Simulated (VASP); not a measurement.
# Zn16HNO15 (a cell with a defect) in VASP: a series of runs, part 2 of 3

VASP 6.6.1. The steps go on from the part before.

### 3 Single point, HSE06

Contents of POSCAR:

```
Zn16HNO15
1.0
    6.5590399500      0.0000000000      0.0000000000
   -3.2795199700      5.6802952200      0.0000000000
    0.0000000000      0.0000000000     10.5865020900
Zn O N H
16 15 1 1
Direct
    0.1666666670      0.3333333330      0.2499835520
    0.3333333330      0.1666666670     -0.0000164480
    0.1666666670      0.3333333330      0.7499835520
    0.3333333330      0.1666666670      0.4999835520
    0.1666666670      0.8333333330      0.2499835520
    0.3333333330      0.6666666670     -0.0000164480
    0.1666666670      0.8333333330      0.7499835520
    0.3333333330      0.6666666670      0.4999835520
    0.6666666670      0.3333333330      0.2499835520
    0.8333333330      0.1666666670     -0.0000164480
    0.6666666670      0.3333333330      0.7499835520
    0.8333333330      0.1666666670      0.4999835520
    0.6666666670      0.8333333330      0.2499835520
    0.8333333330      0.6666666670     -0.0000164480
    0.6666666670      0.8333333330      0.7499835520
    0.8333333330      0.6666666670      0.4999835520
    0.3333333330      0.1666666670      0.1895214480
    0.1666666670      0.3333333330      0.4395214480
    0.3333333330      0.1666666670      0.6895214480
    0.1666666670      0.3333333330      0.9395214480
    0.3333333330      0.6666666670      0.1895214480
    0.1666666670      0.8333333330      0.4395214480
    0.3333333330      0.6666666670      0.6895214480
    0.1666666670      0.8333333330      0.9395214480
    0.8333333330      0.1666666670      0.1895214480
    0.8333333330      0.1666666670      0.6895214480
    0.6666666670      0.3333333330      0.9395214480
    0.8333333330      0.6666666670      0.1895214480
    0.6666666670      0.8333333330      0.4395214480
    0.8333333330      0.6666666670      0.6895214480
    0.6666666670      0.8333333330      0.9395214480
    0.6666666670      0.3333333330      0.4395214480
    0.8401640020      0.4200819980      0.4080344480
```

Contents of INCAR.step1:

```
SYSTEM = Zn16HNO15
  PREC = Accurate
  ENCUT = 520
  EDIFF = 1E-5
  ISMEAR = -1
  SIGMA = 0.01
  LREAL = Auto
  LASPH = .TRUE.
  NELM = 60
  ALGO = Normal
  ISIF = 2
  LWAVE = .TRUE.
  LCHARG = .FALSE.
  NBANDS = 166
  GGA = PE
  LUSENCCL = .FALSE.
```

Contents of INCAR.step2:

```
SYSTEM = Zn16HNO15
  PREC = Accurate
  ENCUT = 520
  EDIFF = 1E-7
  ISMEAR = -1
  SIGMA = 0.01
  LREAL = Auto
  LASPH = .TRUE.
  NELM = 60
  ALGO = Normal
  ISIF = 2
  LWAVE = .FALSE.
  LCHARG = .FALSE.
  GGA = PE
  LHFCALC = .TRUE.
  HFSCREEN = 0.2079
  PRECFOCK = Fast
  NBANDS = 166
  ISTART = 1
  LUSENCCL = .FALSE.
```

Contents of KPOINTS:

```
Automatic mesh
0
G
  1 1 1
  0 0 0
```

Potentials or basis: VASP PAW PBE potentials, release 64 (Zn, O, N, H).

Run with:

```sh
> cat potpaw_PBE.64/Zn/POTCAR potpaw_PBE.64/O/POTCAR potpaw_PBE.64/N/POTCAR potpaw_PBE.64/H/POTCAR > POTCAR
> cp INCAR.step1 INCAR
> mpirun -np 1 vasp_gam > vasp.out
> cp INCAR.step2 INCAR
> mpirun -np 1 vasp_gam > vasp.out
```

OUTCAR:

```text
SYSTEM = Zn16HNO15
   PREC = Accurate
   ENCUT = 520
   EDIFF = 1E-7
   ISMEAR = -1
   LREAL = Auto
   LASPH = .TRUE.
   NELM = 60
   ISIF = 2
   GGA = PE
   LHFCALC = .TRUE.
   HFSCREEN = 0.2079
   PRECFOCK = Fast
   ISTART = 1

 ion  position               nearest neighbor table
   1  0.167  0.333  0.250-  17 2.00  21 2.00  25 2.00  18 2.01
   2  0.333  0.167  1.000-  20 2.00  24 2.00  27 2.00  17 2.01
   3  0.167  0.333  0.750-  19 2.00  23 2.00  26 2.00  20 2.01
   4  0.333  0.167  0.500-  18 2.00  22 2.00  32 2.00  19 2.01
   5  0.167  0.833  0.250-  21 2.00  17 2.00  28 2.00  22 2.01
   6  0.333  0.667  1.000-  24 2.00  20 2.00  31 2.00  21 2.01
   7  0.167  0.833  0.750-  23 2.00  19 2.00  30 2.00  24 2.01
   8  0.333  0.667  0.500-  22 2.00  18 2.00  29 2.00  23 2.01
   9  0.667  0.333  0.250-  33 1.94  25 2.00  28 2.00  17 2.00  32 2.01
  10  0.833  0.167  1.000-  27 2.00  31 2.00  20 2.00  25 2.01
  11  0.667  0.333  0.750-  26 2.00  30 2.00  19 2.00  27 2.01
  12  0.833  0.167  0.500-  33 1.91  32 2.00  29 2.00  18 2.00  26 2.01
  13  0.667  0.833  0.250-  28 2.00  25 2.00  21 2.00  29 2.01
  14  0.833  0.667  1.000-  31 2.00  27 2.00  24 2.00  28 2.01
[... 259 lines left out ...]
      1     -19.2475      2.00000
      2     -18.9154      2.00000
      3     -18.9135      2.00000
      4     -18.6591      2.00000
      5     -18.5949      2.00000
      6     -18.5653      2.00000
[... 148 lines left out ...]
    155       7.4048      0.00000
    156       7.4774      0.00000
 [bands above 156 left out]

------------------------ aborting loop because EDIFF is reached ----------------------------------------

  FORCE on cell =-STRESS in cart. coord.  units (eV):
  Direction    XX          YY          ZZ          XY          YZ          ZX
  --------------------------------------------------------------------------------------
  -------------------------------------------------------------------------------------
  Total        0.5498412      2.8629054    -10.0735599     -2.0031724      0.7420010      1.2851995
  in kB        2.2334909     11.6293089    -40.9194593     -8.1370171      3.0140566      5.2205644
  external PRESSURE =      -9.0188865 kB  Pullay stress =       0.0000000 kB

 VOLUME and BASIS-vectors are now :
 -----------------------------------------------------------------------------
  energy-cutoff  :      520.00
  volume of cell :      394.42
      direct lattice vectors                 reciprocal lattice vectors
     6.559039950  0.000000000  0.000000000     0.152461337  0.088023594 -0.000000000
    -3.279519970  5.680295220  0.000000000     0.000000000  0.176047188  0.000000000
     0.000000000  0.000000000 10.586502090     0.000000000 -0.000000000  0.094459907

 POSITION                                       TOTAL-FORCE (eV/Angst)
 -----------------------------------------------------------------------------------
      0.00000      1.89343      2.64645         0.121467     -0.047115     -0.017824
      1.63976      0.94672     10.58633        -0.016794     -0.009696      0.130990
      0.00000      1.89343      7.93970        -0.042556     -0.019904      0.137390
      1.63976      0.94672      5.29308        -0.165309     -0.095441      0.254181
     -1.63976      4.73358      2.64645         0.019931      0.128751     -0.017824
      0.00000      3.78686     10.58633        -0.001864     -0.001076      0.077115
[... 25 lines left out ...]
      3.27952      1.89343      4.65299         1.513371      0.873745     -0.730178
      4.13300      2.38619      4.31966        -0.475951     -0.274790      0.098794
 -----------------------------------------------------------------------------------
    total drift:                               -0.000049     -0.000028     -0.000816

  FREE ENERGIE OF THE ION-ELECTRON SYSTEM (eV)
  ---------------------------------------------------
  free  energy   TOTEN  =      -180.9976836776 eV

  energy  without entropy=     -180.9976836776  energy(sigma->0) =     -180.99768368
```

OSZICAR.step1:

```text
N       E                     dE             d eps       ncg     rms          rms(c)
DAV:   1     0.530668162823E+04    0.53067E+04   -0.13761E+05   340   0.287E+03
DAV:   2     0.123680677279E+04   -0.40699E+04   -0.39055E+04   332   0.836E+02
DAV:   3     0.247315846934E+02   -0.12121E+04   -0.11245E+04   346   0.323E+02
DAV:   4    -0.161199291026E+03   -0.18593E+03   -0.17781E+03   352   0.131E+02
DAV:   5    -0.169642301187E+03   -0.84430E+01   -0.83659E+01   368   0.274E+01    0.413E+01
DAV:   6    -0.137534484932E+03    0.32108E+02   -0.12309E+02   528   0.801E+01    0.243E+01
DAV:   7    -0.140290975803E+03   -0.27565E+01   -0.36235E+01   360   0.208E+01    0.154E+01
DAV:   8    -0.140873250454E+03   -0.58227E+00   -0.14870E+01   456   0.189E+01    0.703E+00
DAV:   9    -0.139742411755E+03    0.11308E+01   -0.47659E+00   544   0.161E+01    0.146E+00
DAV:  10    -0.139797382173E+03   -0.54970E-01   -0.98199E-01   368   0.279E+00    0.410E-01
DAV:  11    -0.139798381753E+03   -0.99958E-03   -0.16860E-02   448   0.789E-01    0.247E-01
DAV:  12    -0.139799568674E+03   -0.11869E-02   -0.57267E-03   464   0.446E-01    0.117E-01
DAV:  13    -0.139800097866E+03   -0.52919E-03   -0.12971E-03   384   0.306E-01    0.554E-02
DAV:  14    -0.139800198719E+03   -0.10085E-03   -0.84051E-04   432   0.166E-01    0.374E-02
DAV:  15    -0.139800236843E+03   -0.38124E-04   -0.17344E-04   432   0.103E-01    0.225E-02
DAV:  16    -0.139800241733E+03   -0.48901E-05   -0.39873E-05   312   0.604E-02
   1 F= -.13980024E+03 E0= -.13980024E+03  d E =-.275168E-11
```

Run time: 6 min. Hardware: 1 × NVIDIA H100 80GB with 1 thread of AMD EPYC 7R13 (Zen 3), shared host; peak memory 1.4 GiB.

What came out:

```
Free energy            : -180.9977 eV
Pressure               : -0.9 GPa
Largest force          : 1.894 eV/Å
Band gap on the k mesh : 2.35 eV
```

Forces in eV/Å, atoms in the order of the input:
```
Zn   0.121 -0.047 -0.018
Zn  -0.017 -0.010  0.131
Zn  -0.043 -0.020  0.137
Zn  -0.165 -0.095  0.254
Zn   0.020  0.129 -0.018
Zn  -0.002 -0.001  0.077
Zn  -0.039 -0.027  0.137
Zn   0.197  0.114  0.194
Zn  -0.672 -0.388 -0.809
Zn   0.015 -0.005  0.086
Zn   0.044  0.025  0.071
Zn   0.351 -1.109  0.872
Zn  -0.002 -0.001  0.180
Zn   0.003  0.016  0.086
Zn   0.040  0.023  0.107
Zn  -0.785  0.859  0.872
O   -0.125 -0.072 -0.219
O   -0.071 -0.043 -0.110
O   -0.022 -0.013 -0.228
O    0.004  0.019 -0.112
O   -0.035 -0.020 -0.066
O   -0.073 -0.040 -0.110
O   -0.015 -0.009 -0.154
O    0.018 -0.006 -0.112
O    0.082  0.027 -0.151
O    0.114 -0.041 -0.006
O   -0.003 -0.002 -0.104
O    0.064  0.057 -0.151
O   -0.043 -0.025 -0.118
O    0.022  0.119 -0.006
O   -0.020 -0.011 -0.084
N    1.513  0.874 -0.730
H   -0.476 -0.275  0.099
```

Caveat: the k points lie up to 1.11 Å⁻¹ apart; the PAW data sets were made with another functional, which shifts forces and pressure a little.

[end of part 2 of 3]
